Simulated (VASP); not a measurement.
# CdSnTe2 (R-3m) in VASP: further runs

CdSnTe2 is run at these levels: PBEsol; tasks: single point.

All numbers are computed with VASP 6.6.1; they aren't measurements. Logs are shortened: lines on timing, memory, paths and dates and some standing lists are left out, and cuts for length are marked.

## Step 1: The cell of the first run

The structure is trigonal, space group R-3m (No. 166). The conventional cell has a = 4.342 Å, b = 4.342 Å, c = 20.967 Å, α = 90.00°, β = 90.00°, γ = 120.00°. Within 3.7 Å of Cd (site symmetry -3m) lie 6 Te at 2.83 Å. Within 4.4 Å of Sn (site symmetry -3m) lie 6 Te at 3.33 Å and 6 Cd at 4.30 Å and 6 Sn at 4.34 Å. Te (site symmetry 3m) has 3 Cd at 2.83 Å and 3 Sn at 3.33 Å and 3 Te at 3.62 Å within 3.7 Å.

## Step 2: Single point, PBEsol (strained)

Input file INCAR:

```
SYSTEM = CdSnTe2
  PREC = Accurate
  ENCUT = 520
  EDIFF = 1E-7
  ISMEAR = 0
  SIGMA = 0.1
  LREAL = .False.
  LASPH = .True.
  NELM = 60
  ALGO = Normal
  ISIF = 2
  LWAVE = .False.
  LCHARG = .True.
  GGA = PS
  LELF = .True.
  LVHAR = .True.
  NBANDS = 27
```

Input file KPOINTS:

```
Automatic mesh
0
Gamma
  12 12 12
  0 0 0
```

Input file POSCAR:

```
CdSnTe2
1.0
    2.1709384364      1.2533918906      6.9889916745
   -2.1709384364      1.2533918906      6.9889916745
    0.0000000000     -2.5067837814      6.9889916745
Cd Sn Te
1 1 2
Direct
    0.0000000000      0.0000000000      0.0000000000
    0.5000000000      0.5000000000      0.5000000000
    0.7290170395      0.7290170395      0.7290170395
    0.2709829605      0.2709829605      0.2709829605
```

Potentials or basis: VASP PAW PBE potentials, release 64 (Cd, Sn_d, Te).

The run is started by

```bash
$ cat potpaw_PBE.64/Cd/POTCAR potpaw_PBE.64/Sn_d/POTCAR potpaw_PBE.64/Te/POTCAR > POTCAR
$ mpirun -np 1 vasp_std > vasp.out
```

OUTCAR:

```text
SYSTEM = CdSnTe2
   PREC = Accurate
   ENCUT = 520
   EDIFF = 1E-7
   ISMEAR = 0
   LREAL = .False.
   LASPH = .True.
   NELM = 60
   ISIF = 2
   GGA = PS

 ion  position               nearest neighbor table
   1  0.000  0.000  0.000-   3 2.83   3 2.83   4 2.83   4 2.83   3 2.83   4 2.83
   2  0.500  0.500  0.500-   4 3.33   4 3.33   3 3.33   3 3.33   4 3.33   3 3.33
   3  0.729  0.729  0.729-   1 2.83   1 2.83   1 2.83   2 3.33   2 3.33   2 3.33   4 3.62   4 3.62
                             4 3.62
   4  0.271  0.271  0.271-   1 2.83   1 2.83   1 2.83   2 3.33   2 3.33   2 3.33   3 3.62   3 3.62
                             3 3.62

  LATTYP: Found a trigonal (rhomboedric) cell.
 ALAT       =     7.4249558620
 COS(alpha) =     0.8290231708

  Lattice vectors:

 A1 = (   2.1709384364,   1.2533918906,   6.9889916745)
 A2 = (  -2.1709384364,   1.2533918906,   6.9889916745)
 A3 = (   0.0000000000,  -2.5067837814,   6.9889916745)

Analysis of symmetry for initial positions (statically):
=====================================================================
 Subroutine PRICEL returns:
 Original cell was already a primitive cell.

 Routine SETGRP: Setting up the symmetry group for a
 trigonal (rhombohedral) supercell.

 Subroutine GETGRP returns: Found 12 space group operations
 (whereof 12 operations were pure point group operations)
 out of a pool of 12 trial point group operations.

The static configuration has the point symmetry D_3d.

Analysis of symmetry for dynamics (positions and initial velocities):
=====================================================================
 Subroutine PRICEL returns:
 Original cell was already a primitive cell.

 Routine SETGRP: Setting up the symmetry group for a
 trigonal (rhombohedral) supercell.

 Subroutine GETGRP returns: Found 12 space group operations
 (whereof 12 operations were pure point group operations)
 out of a pool of 12 trial point group operations.

The dynamic configuration has the point symmetry D_3d.

 Subroutine INISYM returns: Found 12 space group operations
 (whereof 12 operations are pure point group operations),
 and found     1 'primitive' translations

----------------------------------------------------------------------------------------

                                     Primitive cell

  volume of cell :     114.1038

  direct lattice vectors                    reciprocal lattice vectors
     2.170938436  1.253391891  6.988991675     0.230315145  0.132972511  0.047694052
    -2.170938436  1.253391891  6.988991675    -0.230315145  0.132972511  0.047694052
     0.000000000 -2.506783781  6.988991675     0.000000000 -0.265945022  0.047694052

  length of vectors
     7.424955862  7.424955862  7.424955862     0.270187855  0.270187855  0.270187855

  position of ions in fractional coordinates (direct lattice)
     0.000000000  0.000000000  0.000000000
     0.500000000  0.500000000  0.500000000
     0.729017040  0.729017040  0.729017040
     0.270982960  0.270982960  0.270982960

  ion indices of the primitive-cell ions
   primitive index   ion index
                 1           1
                 2           2
                 3           3
                 4           4

----------------------------------------------------------------------------------------

 KPOINTS: Automatic mesh

Automatic generation of k-mesh.
 Grid dimensions read from file:
 generate k-points for:   12   12   12

 Generating k-lattice:

  Cartesian coordinates                     Fractional coordinates (reciprocal lattice)
     0.019192929  0.011081043  0.003974504     0.083333333 -0.000000000  0.000000000
    -0.019192929  0.011081043  0.003974504    -0.000000000  0.083333333  0.000000000
     0.000000000 -0.022162085  0.003974504     0.000000000  0.000000000  0.083333333

  Length of vectors
     0.022515655  0.022515655  0.022515655

  Shift w.r.t. Gamma in fractional coordinates (k-lattice)
     0.000000000  0.000000000  0.000000000

 Subroutine IBZKPT returns following result:
 ===========================================

 Found    189 irreducible k-points:

 Following reciprocal coordinates:
            Coordinates               Weight
  0.000000  0.000000  0.000000      1.000000
  0.083333  0.000000 -0.000000      6.000000
  0.166667  0.000000  0.000000      6.000000
  0.250000 -0.000000 -0.000000      6.000000
  0.333333 -0.000000  0.000000      6.000000
  0.416667  0.000000 -0.000000      6.000000
[... 16 lines left out ...]
  0.500000  0.166667  0.000000     12.000000
 -0.416667  0.166667  0.000000     12.000000
 [... further k-points ...]
   k-points           NKPTS =    189   k-points in BZ     NKDIM =    189   number of bands    NBANDS=     27
   number of dos      NEDOS =    301   number of ions     NIONS =      4
   total plane-waves  NPLWV = 175616
   dimension x,y,z NGX =    56 NGY =   56 NGZ =   56
   dimension x,y,z NGXF=   112 NGYF=  112 NGZF=  112
   ions per type =               1   1   2
   NGX,Y,Z   is equivalent  to a cutoff of  12.54, 12.54, 12.54 a.u.
   NGXF,Y,Z  is equivalent  to a cutoff of  25.08, 25.08, 25.08 a.u.
 SYSTEM =  CdSnTe2
   PREC   = accura    normal or accurate (medium, high low for compatibility)
   ISTART =      0    job   : 0-new  1-cont  2-samecut
   ICHARG =      2    charge: 1-file 2-atom 10-const
   ISPIN  =      1    spin polarized calculation?
   LNONCOLLINEAR =      F non collinear calculations
   LSORBIT =      F    spin-orbit coupling
   LASPH  =      T    aspherical Exc in radial PAW
   ENCUT  =  520.0 eV  38.22 Ry    6.18 a.u.  13.81 13.81 13.81*2*pi/ulx,y,z
   NELM   =     60;   NELMIN=  2; NELMDL= -5     # of ELM steps
   EDIFF  = 0.1E-06   stopping-criterion for ELM
   LREAL  =      F    real-space projection
   EDIFFG = 0.1E-05   stopping-criterion for IOM
   NSW    =      0    number of steps for IOM
   IBRION =     -1    ionic relax: 0-MD 1-quasi-New 2-CG
   NFREE  =      0    steps in history (QN), initial steepest desc. (CG)
   ISIF   =      2    stress and relaxation
   ISYM   =      2    0-nonsym 1-usesym 2-fastsym
   POTIM  = 0.5000    time-step for ionic-motion
   TEBEG  =    0.0;   TEEND  =   0.0 temperature during run
   PSTRESS=    0.0 pullay stress
   NELECT =      38.0000    total number of electrons
   NUPDOWN=      -1.0000    fix difference up-down
   EMIN   =  10.00;   EMAX   =-10.00  energy-range for DOS
   EFERMI =   0.00;   METHOD = LEGACY
   ISMEAR =     0;   SIGMA  =   0.10  broadening in eV -4-tet -1-fermi 0-gaus
   EFERMI_NEDOS =   21; number of points for ismear=-14 and -15
   IALGO  =     38    algorithm
   IMIX   =      4    mixing-type and parameters
     AMIX     =   0.40;   BMIX     =  1.00
     AMIX_MAG =   1.60;   BMIX_MAG =  1.00
  volume/ion in A,a.u.               =      28.53       192.50
  Fermi-wavevector in a.u.,A,eV,Ry     =   1.134756  2.144379 17.519842  1.287672
  Thomas-Fermi vector in A             =   2.271461
   LORBIT       =      0    0 simple, 1 ext, 2 COOP (PROOUT), +10 PAW based schemes
   GGA     = PS    functional components
   LHFCALC =     F    Hartree Fock is set to
   AEXX    =    0.0000 exact exchange contribution
   IVDW    =     0    specifies the selected vdW correction
   LEPSILON=     F    determine dielectric tensor
   LRPA    =     F    only Hartree local field effects (RPA)
 non-spin polarized calculation
 Gauss-broadening in eV      SIGMA  =   0.10
  energy-cutoff  :      520.00
  volume of cell :      114.10
 maximum number of plane-waves:      3088
   NGX = 27   NGY = 27   NGZ = 27

 number of electron      38.0000003 magnetization

 Free energy of the ion-electron system (eV)
  ---------------------------------------------------
  ext. energy  EPLUGINS =         0.00000000
  ---------------------------------------------------
  free energy    TOTEN  =       -12.79176232 eV

  energy without entropy =      -12.78785245  energy(sigma->0) =      -12.78980739

 E-fermi :   6.0197     XC(G=0):  -9.9488

 val. band max:        5.9943455743   @ k =  -0.4167   0.0833   0.0000
 cond. band min:       6.0203933453   @ k =  -0.0833   0.5000   0.0833
 fundamental gap:      0.0260477710
 Fermi energy:         6.0197476159

 k-point     1 :       0.0000    0.0000    0.0000
  band No.  band energies     occupation
      1     -15.6861      2.00000
      2     -15.6861      2.00000
      3     -15.6635      2.00000
      4     -15.6635      2.00000
      5     -15.6625      2.00000
      6      -6.9176      2.00000
[... 19 lines left out ...]
     26      11.3420      0.00000
     27      11.5784      0.00000

 k-point     2 :       0.0833    0.0000   -0.0000
  band No.  band energies     occupation
      1     -15.6862      2.00000
      2     -15.6854      2.00000
      3     -15.6639      2.00000
      4     -15.6635      2.00000
      5     -15.6621      2.00000
      6      -6.8591      2.00000
[... 19 lines left out ...]
     26      11.2522      0.00000
     27      11.4229      0.00000

 k-point     3 :       0.1667    0.0000    0.0000
  band No.  band energies     occupation
      1     -15.6864      2.00000
      2     -15.6835      2.00000
      3     -15.6651      2.00000
      4     -15.6638      2.00000
      5     -15.6611      2.00000
      6      -6.6888      2.00000
[... 19 lines left out ...]
     26      11.2651      0.00000
     27      11.5543      0.00000

 k-point     4 :       0.2500   -0.0000   -0.0000
  band No.  band energies     occupation
      1     -15.6868      2.00000
      2     -15.6808      2.00000
      3     -15.6668      2.00000
      4     -15.6642      2.00000
      5     -15.6595      2.00000
      6      -6.4254      2.00000
[... 19 lines left out ...]
     26      11.4945      0.00000
     27      12.6802      0.00000
[... 516 lines left out ...]
      4     -15.6653      2.00000
      5     -15.6575      2.00000
      6      -5.9664      2.00000
[... 19 lines left out ...]
     26      12.6064      0.00000
     27      13.1529      0.00000

 k-point    23 :       0.5000    0.1667    0.0000
  band No.  band energies     occupation
      1     -15.6855      2.00000
      2     -15.6775      2.00000
      3     -15.6691      2.00000
      4     -15.6657      2.00000
      5     -15.6566      2.00000
      6      -5.7034      2.00000
[... 19 lines left out ...]
     26      12.7463      0.00000
     27      13.4374      0.00000

 k-point    24 :      -0.4167    0.1667    0.0000
  band No.  band energies     occupation
      1     -15.6854      2.00000
      2     -15.6770      2.00000
      3     -15.6694      2.00000
      4     -15.6659      2.00000
      5     -15.6563      2.00000
      6      -5.5627      2.00000
[... 19 lines left out ...]
     26      13.3667      0.00000
     27      13.6442      0.00000

 [... further k-points ...]

------------------------ aborting loop because EDIFF is reached ----------------------------------------

  FORCE on cell =-STRESS in cart. coord.  units (eV):
  Direction    XX          YY          ZZ          XY          YZ          ZX
  --------------------------------------------------------------------------------------
  -------------------------------------------------------------------------------------
  Total        3.3122184      3.3122184      1.7838584      0.0000000     -0.0000000      0.0000000
  in kB       46.5081840     46.5081840     25.0478692      0.0000000     -0.0000000      0.0000000
  external PRESSURE =      39.3547457 kB  Pullay stress =       0.0000000 kB

 VOLUME and BASIS-vectors are now :
 -----------------------------------------------------------------------------
  energy-cutoff  :      520.00
  volume of cell :      114.10
      direct lattice vectors                 reciprocal lattice vectors
     2.170938436  1.253391891  6.988991675     0.230315145  0.132972511  0.047694052
    -2.170938436  1.253391891  6.988991675    -0.230315145  0.132972511  0.047694052
     0.000000000 -2.506783781  6.988991675     0.000000000 -0.265945022  0.047694052

 POSITION                                       TOTAL-FORCE (eV/Angst)
 -----------------------------------------------------------------------------------
      0.00000      0.00000      0.00000         0.000000     -0.000000      0.000000
      0.00000     -0.00000     10.48349         0.000000      0.000000      0.000000
      0.00000     -0.00000     15.28528         0.000000     -0.000000      2.362375
      0.00000     -0.00000      5.68169         0.000000      0.000000     -2.362375
 -----------------------------------------------------------------------------------
    total drift:                               -0.000000     -0.000000      0.000000

  FREE ENERGIE OF THE ION-ELECTRON SYSTEM (eV)
  ---------------------------------------------------
  free  energy   TOTEN  =       -12.7917623242 eV

  energy  without entropy=      -12.7878524459  energy(sigma->0) =      -12.78980739
```

Run time: 11 min. Hardware: 1 thread of Intel Xeon 6975P-C (Granite Rapids), shared host; peak memory 0.84 GiB.

What came out:

```yaml
Free_energy: -12.7918 eV
Pressure: 3.9 GPa
Largest_force: 2.362 eV/Å
Band_gap_on_the_k_mesh: zero (bands 19 and 20 overlap by 1.25 eV)
```

Forces in eV/Å, atoms in the order of the input:
```
Cd   0.000  0.000  0.000
Sn   0.000  0.000  0.000
Te   0.000  0.000  2.362
Te   0.000  0.000 -2.362
```

Stress tensor (GPa, compression positive):
```
4.65 0.00 0.00
0.00 4.65 0.00
0.00 0.00 2.50
```

Levels at points of the mesh, in eV from the Fermi level:
```csv
k point,band 17,band 18,band 19,band 20,band 21,band 22
"(0.00, 0.00, 0.00)",-1.39,-1.04,-1.04,1.52,1.52,1.94
"(0.50, 0.00, 0.00)",-2.95,-1.57,-1.26,-0.52,2.73,2.86
"(0.50, 0.50, 0.00)",-2.86,-0.85,-0.57,0.52,1.26,1.65
"(0.50, 0.50, 0.50)",-1.20,-1.20,0.73,0.81,2.21,2.21
```

Caveat: the cell differs from its parent crystal (strained); the cell stands under pressure; the PAW data sets were made with another functional, which shifts forces and pressure a little; spin-orbit coupling is left out, which moves the levels of the heavy elements.

(Continued in part 2 of 2.)

The gap in the log of VASP goes by the Fermi energy; the results here count the filled bands.